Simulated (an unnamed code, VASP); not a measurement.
**Ba19Si23O65 (glassy 55SiO2-45BaO (mol %)) in two plane-wave programs**

Aim: how closely do two programs agree when they are given the same cell, functional and k mesh? Of the first pair: The structure shown is the start of the unnamed-code relaxation below; VASP solves that cell, so the two are compared at the walk's first step.

Program: the unnamed code. Level of theory: plane waves, with VASP 6.6.1 beside it; PBE. Results are calculated unless marked as measured.

### 1. The starting structure

The cell holds 107 atoms: 23 Si, 19 Ba and 65 O. Its edges and angles: a = 12.124 Å, b = 12.124 Å, c = 12.124 Å, α = 90.0°, β = 90.0°, γ = 90.0°. As first built, before any earlier steps moved the atoms or strained the cell (in the runner's words): 107 atoms (23 Si, 19 Ba, 65 O) placed at random at 3.99 g/cm^3, melted at 4000 K for 10 ps at fixed volume with the Morse and Coulomb pair potential with partial charges (Pedone, Malavasi, Menziani, Cormack and Segre, J. Phys. Chem. B 110, 11780 (2006)). Quenched from 4000 K to 300 K at 100 K/ps and fixed volume, held 10 ps at zero pressure, then minimised at fixed cell.

### 2. The unnamed code: relaxation, PBE

The unnamed code runs on its default PAW (the set named soft_2) files.

The two programs are compared at the cell with which this relaxation starts, whose forces are those of its first step.

The input, input.yaml:

```yaml
crystal:
  lattice:
    - [12.12446, 0.0, 0.0]
    - [0.0, 12.12446, 0.0]
    - [0.0, 0.0, 12.12446]
  atoms:
    - { symbol: Si, position: [0.6303, 0.96925, 0.57977] }
    - { symbol: Si, position: [0.73601, 0.56485, 0.30095] }
    - { symbol: Si, position: [0.268, 0.6091, 0.86902] }
    - { symbol: Si, position: [0.33079, 0.22458, 0.97548] }
    - { symbol: Si, position: [0.30468, 0.20609, 0.33406] }
    - { symbol: Si, position: [0.13502, 0.38366, 0.42254] }
    - { symbol: Si, position: [0.70764, 0.16244, 0.82845] }
    - { symbol: Si, position: [0.58645, 0.21308, 0.59149] }
    - { symbol: Si, position: [0.09956, 0.91777, 0.19597] }
    - { symbol: Si, position: [0.73392, 0.60068, 0.94037] }
    - { symbol: Si, position: [0.27665, 0.55909, 0.31214] }
    - { symbol: Si, position: [0.55082, 0.09567, 0.02388] }
    - { symbol: Si, position: [0.06507, 0.68982, 0.30626] }
    - { symbol: Si, position: [0.12547, 0.15797, 0.84558] }
    - { symbol: Si, position: [0.55647, 0.55259, 0.11651] }
    - { symbol: Si, position: [0.73756, 0.5634, 0.56618] }
    - { symbol: Si, position: [0.96903, 0.47322, 0.2298] }
    - { symbol: Si, position: [0.90355, 0.02818, 0.92543] }
    - { symbol: Si, position: [0.31834, 0.95758, 0.34382] }
    - { symbol: Si, position: [0.88951, 0.04808, 0.60167] }
    - { symbol: Si, position: [0.31393, 0.46094, 0.08094] }
    - { symbol: Si, position: [0.29773, 0.79821, 0.56069] }
    - { symbol: Si, position: [0.87999, 0.06567, 0.1888] }
    - { symbol: Ba, position: [0.03058, 0.68018, 0.0087] }
    - { symbol: Ba, position: [0.49934, 0.44387, 0.4584] }
    - { symbol: Ba, position: [0.7897, 0.82257, 0.75991] }
    - { symbol: Ba, position: [0.59172, 0.09639, 0.31938] }
    - { symbol: Ba, position: [0.37514, 0.83896, 0.07246] }
    - { symbol: Ba, position: [0.91206, 0.36604, 0.75599] }
    - { symbol: Ba, position: [0.87009, 0.28711, 0.45042] }
[... 71 atom lines left out ...]
    - { symbol: O, position: [0.02312, 0.59397, 0.22064] }
    - { symbol: O, position: [0.4785, 0.27975, 0.619] }
    - { symbol: O, position: [0.20394, 0.94447, 0.27466] }
    - { symbol: O, position: [0.62662, 0.53853, 0.63116] }
    - { symbol: O, position: [0.65568, 0.19598, 0.7084] }
    - { symbol: O, position: [0.42406, 0.14258, 0.0205] }
kpoints:
  mp_grid: { grid: [1, 1, 1] }
hamiltonian:
  xc: pbe
scf:
  occupations: { method: fixed }
output:
  forces: true
relax:
  f_tol: 0.05
  max_steps: 150
  cell: {}
```

Command:

```console
dft run input.yaml --threads 4 --pin off --max-ram 8192MiB --backend cpu --events-out ev --progress --plain --runs-dir out
```

Numbers of over 12 decimals in the logs are rounded to 6 here.

The log of the run:

```text
Engine: dft, aarch64-unknown-linux-gnu
Pseudopotentials: kind: paw
Pseudopotential: Si, paw, valence charge 4, recommended cutoff 420 eV (normal), Si.paw
Pseudopotential: Ba, paw, valence charge 10, recommended cutoff 420 eV (normal), Ba.paw
Pseudopotential: O, paw, valence charge 6, recommended cutoff 420 eV (normal), O.paw
Functional definition: PBE
  parameter kappa = 0.804
  parameter beta = 0.066725
  exchange = pbe_x(kappa = kappa, mu = beta*pi^2/3)
  correlation = pbe_c(beta = beta)
Crystal: 107 atoms, lattice volume = 1782.326 Å³
Basis set: ecut = 420 eV, 34889 PW (Γ), exchange–correlation on 180×180×180 points (8 copies of the dense FFT grid, shifted against one another)
Bands: 443, of which v1, the nominal top of the filled ones, is band 336 counted from 1 (335 counted from 0)
Symmetry: 1 space group operations
Space group: P1 (ITA 1), of the structure as read, at distance tolerance 1.2e-4 Å
k-points: 1
Non-local potential: Si, projectors of the file, l = 0: 2, l = 1: 2, l = 2: 2
Non-local potential: Ba, projectors of the file, l = 0: 3, l = 1: 2, l = 2: 2, l = 3: 2
Non-local potential: O, projectors of the file, l = 0: 2, l = 1: 2, l = 2: 1
PAW form: soft (Blöchl's): semilocal exchange-correlation on the pseudo side does not see the compensation charge
PAW one-centre angular grid: Si, 110 points (default); XC on 64 Gauss nodes
PAW one-centre angular grid: Ba, 194 points (default); XC on 64 Gauss nodes
PAW one-centre angular grid: O, 110 points (default); XC on 64 Gauss nodes
Initial density: superposition of atomic densities (neutral atoms: chi_scale 0, normalization atom), corrected by the library's trained network
Initial wavefunctions: pseudopotential atomic-orbital guess
Functional: x = pbe(κ = 0.804, μ = 0.219515), c = pbe(β = 0.066725)
SCF iter   1: F=—  HF=-164687.500459 eV  |F-HF|=—  |Δ(HF+E_count)|=         —  Δρ=1.82e-3  dr2=7.55e-2  ethr=1.77e-3  ⟨swp⟩=7.0  Hψ=1537  notcnv=0  defer=104
preconditioner: auto → Resta (q_TF=auto, 2.319 Å⁻¹)  ε∞=3.4  [insulator: Δε(μ)=2.754 eV  Ē_g=14.338 eV  n_scr=388 (ndim 8)  ℏωp=22.1 eV  f_vac=0.092  ε∞_Penn≈3.4]
SCF iter   2: F=—  HF=-164687.510803 eV  |F-HF|=—  |Δ(HF+E_count)|=   1.03e-2  Δρ=9.59e-4  dr2=1.81e-2  ethr=1.12e-5  ⟨swp⟩=4.0  Hψ=744  notcnv=0  defer=105
SCF iter   3: F=—  HF=-164687.517112 eV  |F-HF|=—  |Δ(HF+E_count)|=   6.31e-3  Δρ=4.68e-4  dr2=5.41e-3  ethr=2.69e-6  ⟨swp⟩=3.0  Hψ=632  notcnv=0  defer=102
automatic band count: iteration 3 solves 440 bands in place of 443: the levels show a gap, and the empty bands left out lie too high to hold charge; the band table lists the bands solved (type scf.n_extra_bands for more)
SCF iter   4: F=—  HF=-164687.518078 eV  |F-HF|=—  |Δ(HF+E_count)|=   9.66e-4  Δρ=1.32e-4  dr2=4.03e-4  ethr=8.05e-7  ⟨swp⟩=3.0  Hψ=632  notcnv=0  defer=102
SCF iter   5: F=—  HF=-164687.518312 eV  |F-HF|=—  |Δ(HF+E_count)|=   2.34e-4  Δρ=8.53e-5  dr2=1.17e-4  ethr=6.00e-8  ⟨swp⟩=2.0  Hψ=643  notcnv=0  defer=102
SCF iter   6: F=—  HF=-164687.518350 eV  |F-HF|=—  |Δ(HF+E_count)|=   3.81e-5  Δρ=2.45e-5  dr2=1.01e-5  ethr=1.75e-8  ⟨swp⟩=2.0  Hψ=652  notcnv=0  defer=102
SCF iter   7: F=—  HF=-164687.521721 eV  |F-HF|=—  |Δ(HF+E_count)|=   3.37e-3  Δρ=1.05e-5  dr2=1.86e-6  ethr=1.51e-9  ⟨swp⟩=3.0  Hψ=757  notcnv=0  defer=102
SCF iter   8: F=—  HF=-164687.521723 eV  |F-HF|=—  |Δ(HF+E_count)|=   1.65e-6  Δρ=6.71e-6  dr2=6.97e-7  ethr=2.76e-10  ⟨swp⟩=2.0  Hψ=657  notcnv=0  defer=102
SCF iter   9: F=-164687.521723 eV  HF=-164687.521723 eV  |F-HF|=2.85e-8  |Δ(HF+E_count)|=   1.13e-7  Δρ=1.48e-6  dr2=3.94e-8  ethr=1.49e-11  ⟨swp⟩=3.0  Hψ=1741  notcnv=0
SCF 1 converged in 9 iterations: F = -164687.521723 eV  dr2 = 3.94e-8
  greatest PAW one-centre occupation: 0.955 electrons in one spin orbital (limit 2), on the Ba atom at site 25 (counted from 0), in its partial waves of l = 0
relax step   1: F+E_penalty+E_count = -164687.52172305 eV  Δ(F+E_penalty+E_count) = +0.000e0 eV  max|allowed force component| = 3.419e0 eV/Å  Δτ_max = 0.0000 Å  P = +4.024 GPa  Ω = 1782.326 Å³  (9 SCF iters, dr2 threshold 1.00e-7 eV, accepted)
Crystal: 107 atoms, lattice volume = 1735.799 Å³
Basis set: ecut = 420 eV, 33905 PW (Γ), exchange–correlation on 180×180×180 points (8 copies of the dense FFT grid, shifted against one another)
Initial density: handed on by an earlier stage of this run
Initial wavefunctions: those handed on with the density
iter 1 solved again at ethr=2.67e-4 eV; its pass at ethr=3.10e-3 eV (dr2=1.79e0 eV) is discarded
SCF iter   1: F=—  HF=-164693.095209 eV  |F-HF|=—  |Δ(HF+E_count)|=         —  Δρ=8.47e-3  dr2=1.80e0  ethr=2.67e-4  ⟨swp⟩=1.0  Hψ=1859  notcnv=0  defer=99
automatic band count: iteration 1 solves 440 bands in place of 443: the levels show a gap, and the empty bands left out lie too high to hold charge; the band table lists the bands solved (type scf.n_extra_bands for more)
[...]
- { symbol: Si, position: [0.629854, 0.971317, 0.572806] }
    - { symbol: Si, position: [0.742649, 0.567890, 0.308451] }
    - { symbol: Si, position: [0.291726, 0.623955, 0.871143] }
    - { symbol: Si, position: [0.330525, 0.239440, 0.955798] }
    - { symbol: Si, position: [0.302680, 0.201231, 0.349854] }
    - { symbol: Si, position: [0.145338, 0.386685, 0.431872] }
    - { symbol: Si, position: [0.692329, 0.162839, 0.843584] }
    - { symbol: Si, position: [0.586189, 0.216012, 0.601787] }
    - { symbol: Si, position: [0.093673, 0.891752, 0.174877] }
    - { symbol: Si, position: [0.742677, 0.609594, 0.923443] }
    - { symbol: Si, position: [0.288897, 0.553806, 0.304340] }
    - { symbol: Si, position: [0.538524, 0.093132, 0.028732] }
    - { symbol: Si, position: [0.071435, 0.684511, 0.311095] }
    - { symbol: Si, position: [0.119932, 0.175465, 0.849969] }
    - { symbol: Si, position: [0.579277, 0.568630, 0.122771] }
    - { symbol: Si, position: [0.737234, 0.561361, 0.567648] }
    - { symbol: Si, position: [0.975394, 0.460252, 0.245245] }
    - { symbol: Si, position: [0.903805, 0.040973, 0.923035] }
    - { symbol: Si, position: [0.289278, 0.941861, 0.342321] }
    - { symbol: Si, position: [0.892725, 0.042397, 0.591801] }
    - { symbol: Si, position: [0.345532, 0.477005, 0.076787] }
    - { symbol: Si, position: [0.277728, 0.812805, 0.561415] }
    - { symbol: Si, position: [0.870296, 0.052335, 0.174822] }
    - { symbol: Ba, position: [0.048486, 0.631882, 0.019081] }
    - { symbol: Ba, position: [0.509230, 0.418582, 0.449092] }
    - { symbol: Ba, position: [0.793070, 0.838981, 0.755780] }
    - { symbol: Ba, position: [0.562407, 0.072130, 0.303566] }
    - { symbol: Ba, position: [0.369495, 0.828527, 0.080172] }
    - { symbol: Ba, position: [0.887895, 0.343533, 0.753348] }
    - { symbol: Ba, position: [0.864021, 0.268272, 0.446285] }
    - { symbol: Ba, position: [0.085265, 0.211950, 0.139242] }
    - { symbol: Ba, position: [0.136985, 0.863868, 0.793892] }
    - { symbol: Ba, position: [0.499093, 0.716194, 0.720976] }
    - { symbol: Ba, position: [0.014559, 0.614161, 0.605073] }
    - { symbol: Ba, position: [0.261132, 0.390153, 0.706044] }
    - { symbol: Ba, position: [0.715595, 0.818421, 0.088840] }
    - { symbol: Ba, position: [0.414942, 0.054131, 0.750358] }
    - { symbol: Ba, position: [0.139800, 0.064550, 0.559249] }
    - { symbol: Ba, position: [0.849299, 0.848952, 0.405707] }
    - { symbol: Ba, position: [0.572227, 0.422879, 0.799970] }
    - { symbol: Ba, position: [0.523537, 0.742312, 0.382351] }
    - { symbol: Ba, position: [0.751090, 0.317610, 0.100466] }
    - { symbol: O, position: [0.208194, 0.261647, 0.439318] }
    - { symbol: O, position: [0.256788, 0.212475, 0.231657] }
    - { symbol: O, position: [0.667937, 0.545323, 0.022356] }
    - { symbol: O, position: [0.181159, 0.081946, 0.772970] }
    - { symbol: O, position: [0.237946, 0.873154, 0.442242] }
    - { symbol: O, position: [0.723674, 0.277539, 0.900954] }
    - { symbol: O, position: [0.774086, 0.510573, 0.838713] }
    - { symbol: O, position: [0.096258, 0.417604, 0.548287] }
    - { symbol: O, position: [0.095666, 0.295022, 0.795971] }
    - { symbol: O, position: [0.870081, 0.176610, 0.227185] }
    - { symbol: O, position: [0.137719, 0.834205, 0.065068] }
    - { symbol: O, position: [0.208136, 0.669293, 0.303949] }
    - { symbol: O, position: [0.415521, 0.573189, 0.329234] }
    - { symbol: O, position: [0.786886, 0.966815, 0.226345] }
    - { symbol: O, position: [0.966310, 0.945995, 0.654594] }
    - { symbol: O, position: [0.160520, 0.613596, 0.837822] }
    - { symbol: O, position: [0.030827, 0.799695, 0.248833] }
    - { symbol: O, position: [0.694264, 0.556337, 0.431699] }
    - { symbol: O, position: [0.377925, 0.542977, 0.799631] }
    - { symbol: O, position: [0.590034, 0.099123, 0.901405] }
    - { symbol: O, position: [0.758647, 0.693957, 0.276711] }
    - { symbol: O, position: [0.392539, 0.739166, 0.542066] }
    - { symbol: O, position: [0.00339818, 0.132075, 0.909308] }
    - { symbol: O, position: [0.539582, 0.696512, 0.140957] }
[...]
- { symbol: O, position: [0.847878, 0.666091, -0.017142] }
    - { symbol: O, position: [0.479882, 0.482275, 0.094801] }
    - { symbol: O, position: [0.028926, 0.582037, 0.231531] }
    - { symbol: O, position: [0.480280, 0.301321, 0.627793] }
    - { symbol: O, position: [0.200702, 0.939539, 0.241004] }
    - { symbol: O, position: [0.615913, 0.542880, 0.624381] }
    - { symbol: O, position: [0.652163, 0.200012, 0.721352] }
    - { symbol: O, position: [0.405770, 0.137402, 0.00895196] }
```

Wall time 5 min (4 threads of Arm Neoverse V2, shared host); peak memory 2.3 GiB.

### 3. VASP: single point, PBE, start cell, pair 1

The same cell, functional and mesh now go to VASP, with its own data sets.

Lines of VASP's logs that name or quote its potential files are left out.

The input, INCAR:

```
SYSTEM = Ba19Si23O65
PREC = Accurate
ENCUT = 520
EDIFF = 1E-06
NELM = 120
ISMEAR = 0
SIGMA = 0.01
LREAL = Auto
ALGO = Normal
GGA = PE
NBANDS = 416
LORBIT = 11
LWAVE = .FALSE.
LCHARG = .FALSE.
ISIF = 2
LASPH = .TRUE.
GGA_COMPAT = .FALSE.
EFERMI = MIDGAP
NCORE = 2
```

The input, POSCAR:

```
Ba19Si23O65
1.0
   12.1244600000      0.0000000000      0.0000000000
    0.0000000000     12.1244600000      0.0000000000
    0.0000000000      0.0000000000     12.1244600000
Si Ba O
23 19 65
Direct
    0.6302961122      0.9692472902      0.5797701506
    0.7360080366      0.5648498985      0.3009536095
    0.2680036884      0.6090992918      0.8690201461
    0.3307858659      0.2245790740      0.9754826194
    0.3046816106      0.2060875288      0.3340602386
    0.1350163224      0.3836624476      0.4225425297
    0.7076438868      0.1624402241      0.8284492670
    0.5864508605      0.2130816548      0.5914902602
    0.0995590731      0.9177728328      0.1959674905
    0.7339213458      0.6006782982      0.9403717774
    0.2766473723      0.5590929410      0.3121376127
    0.5508204077      0.0956661163      0.0238773521
    0.0650668153      0.6898204126      0.3062569385
    0.1254736293      0.1579699220      0.8455799269
    0.5564701438      0.5525936825      0.1165082816
    0.7375586212      0.5633982874      0.5661777927
    0.9690328476      0.4732169515      0.2297999251
    0.9035536428      0.0281826984      0.9254267819
    0.3183399508      0.9575766673      0.3438173741
    0.8895076564      0.0480763679      0.6016680331
    0.3139273832      0.4609359922      0.0809438111
    0.2977287236      0.7982128689      0.5606930123
    0.8799897068      0.0656689040      0.1888001610
    0.0305828053      0.6801787461      0.0087014185
    0.4993377025      0.4438713147      0.4584039207
    0.7897011496      0.8225685927      0.7599101321
    0.5917211983      0.0963919218      0.3193791724
    0.3751424806      0.8389569515      0.0724568352
    0.9120571143      0.3660369204      0.7559924318
    0.8700923588      0.2871138179      0.4504200599
[... 71 atom lines left out ...]
    0.0231185554      0.5939728450      0.2206366304
    0.4785037849      0.2797485414      0.6189966399
    0.2039431034      0.9444709290      0.2746596549
    0.6266175978      0.5385312006      0.6311621301
    0.6556828098      0.1959839861      0.7084026835
    0.4240601231      0.1425795458      0.0205040060
```

The input, KPOINTS:

```
Automatic mesh
0
Gamma
1 1 1
0 0 0
```

The projector-augmented-wave data sets are Si, Ba_sv and O (PBE family, release 64).

Command:

```console
mpirun -np 8 vasp_gam
```

The log of the run:

```text
[banner, memory and clock lines left out]
running    8 mpi-ranks, on    1 nodes
[...]
LDA part: xc-table for (Slater+PW92), standard interpolation
 POSCAR, INCAR and KPOINTS ok, starting setup
[...]
entering main loop
       N       E                     dE             d eps       ncg     rms          rms(c)
DAV:   1     0.670153046051E+04    0.67015E+04   -0.38733E+05   840   0.158E+03
DAV:   2    -0.270782767678E+03   -0.69723E+04   -0.67190E+04  1048   0.374E+02
DAV:   3    -0.885605532988E+03   -0.61482E+03   -0.61086E+03   984   0.119E+02
DAV:   4    -0.908501170083E+03   -0.22896E+02   -0.22832E+02  1104   0.211E+01
[...]
DAV:  18    -0.782415084702E+03    0.12183E-05   -0.20816E-05   928   0.747E-03    0.193E-02
DAV:  19    -0.782415083129E+03    0.15730E-05   -0.12128E-05   944   0.705E-03    0.960E-03
DAV:  20    -0.782415083012E+03    0.11749E-06   -0.91117E-06   928   0.551E-03
   1 F= -.78241508E+03 E0= -.78241508E+03  d E =0.000000E+00
```

OUTCAR, selected parts (step 3):

```text
  Total       40.9655045     55.1870107     61.7624307     14.0372279      1.1563950     -7.7874361
  in kB       36.8249083     49.6089731     55.5197813     12.6184125      1.0395121     -7.0003195
  external PRESSURE =      47.3178876 kB  Pullay stress =       0.0000000 kB

 POSITION                                       TOTAL-FORCE (eV/Angst)
 -----------------------------------------------------------------------------------
      7.64200     11.75160      7.02940         1.372536      1.541843      0.443187
      8.92370      6.84850      3.64890         0.087771      0.028072     -0.233694
      3.24940      7.38500     10.53640         0.121775     -0.357469      0.609524
      4.01060      2.72290     11.82720         0.581579      0.428994     -1.385256
[...]
10.64020      2.27160      2.81320        -0.021875      2.332917      0.528538
      1.69940     10.66350      0.96350         0.820018     -0.819160     -2.123362
      2.39890      8.08850      3.72680         0.449873      0.961996     -0.238562
      4.85180      7.04060      3.87120         3.101990      0.706850      0.813390
      9.63240     11.94390      2.89920        -2.065426     -2.070030      1.213020
     11.58730     11.56700      8.08020         1.151459     -1.862041      1.082733
      1.77030      7.42570      9.92580        -2.386134     -0.065114     -0.582491
      0.50450      9.81280      3.08480        -1.181189      0.403029     -0.107996
      8.51250      6.72450      5.21070        -1.161389     -0.870590      0.041120
[...]
-----------------------------------------------------------------------------------
    total drift:                               -0.009826      0.032298      0.010767

  FREE ENERGIE OF THE ION-ELECTRON SYSTEM (eV)
  ---------------------------------------------------
  free  energy   TOTEN  =      -782.4150830120 eV

  energy  without entropy=     -782.4150830120  energy(sigma->0) =     -782.41508301

[... 3 further parts left out ...]
[key lines of the parts left out:]
E-fermi :   3.5348
```

Harder data sets than Ba_sv exist (the GW ones), and pressures, volumes and forces can shift noticeably with them.

### 4. Differences

Known differences besides the potentials themselves: fixed occupations in the unnamed code, narrow Gaussian smearing in VASP; the cutoff is 420 eV in the unnamed code and 520 eV in VASP (PREC = Accurate, projectors in real space). Total energies have different zeros and are not compared.

Forces on 10 of the 107 atoms, those with the largest forces and the largest differences (eV/Å; atoms numbered as in POSCAR):

```tsv
atom	unnamed code x, y, z	VASP x, y, z
O44	-1.764, -0.310, -2.936	-1.700, -0.354, -2.968
O49	1.284, -2.433, -2.059	1.302, -2.435, -2.097
O64	2.211, -1.895, -0.249	2.215, -1.985, -0.314
O67	-1.595, 0.108, 3.154	-1.616, 0.091, 3.142
O69	-0.186, -1.462, -2.179	-0.181, -1.392, -2.244
O70	-0.152, -1.545, -3.058	-0.124, -1.502, -3.031
O71	0.784, -0.046, -1.592	0.741, -0.016, -1.681
O78	3.038, 1.470, 0.982	3.078, 1.479, 0.968
O85	2.884, -0.968, -1.778	2.926, -0.949, -1.783
O98	0.027, 3.419, 0.843	0.033, 3.428, 0.889
```

The forces differ by 29 meV/Å r.m.s., which is 2.5 % of the r.m.s. force of 1.162 eV/Å (both taken over all components).

### 5. The unnamed code: relaxation, PBE

This run makes the geometry at which the two programs are then compared. The cell compared in this pair holds 1801.70 Å³, against 1782.33 Å³ for the pair before.

The structure compared here is the end of the unnamed-code relaxation.

This is the run of step 2 again, met here at its other cell.

(Continued in part 2 of 2.)

[Lines on the potential files, build, host, timing and source positions are cut from VASP's logs without a mark.]

[Logs are printed without paths, hosts, clocks, repeated set-up lines and the standing remarks that a program may print on its own settings, such as how far it seeks lower states.]

[Hosts, paths, dates, database ids (printed as entryN), source tags and the programs' standing remarks are cut or masked in the printed files.]

[VASP runs that did not converge can be left out without a line of their own.]
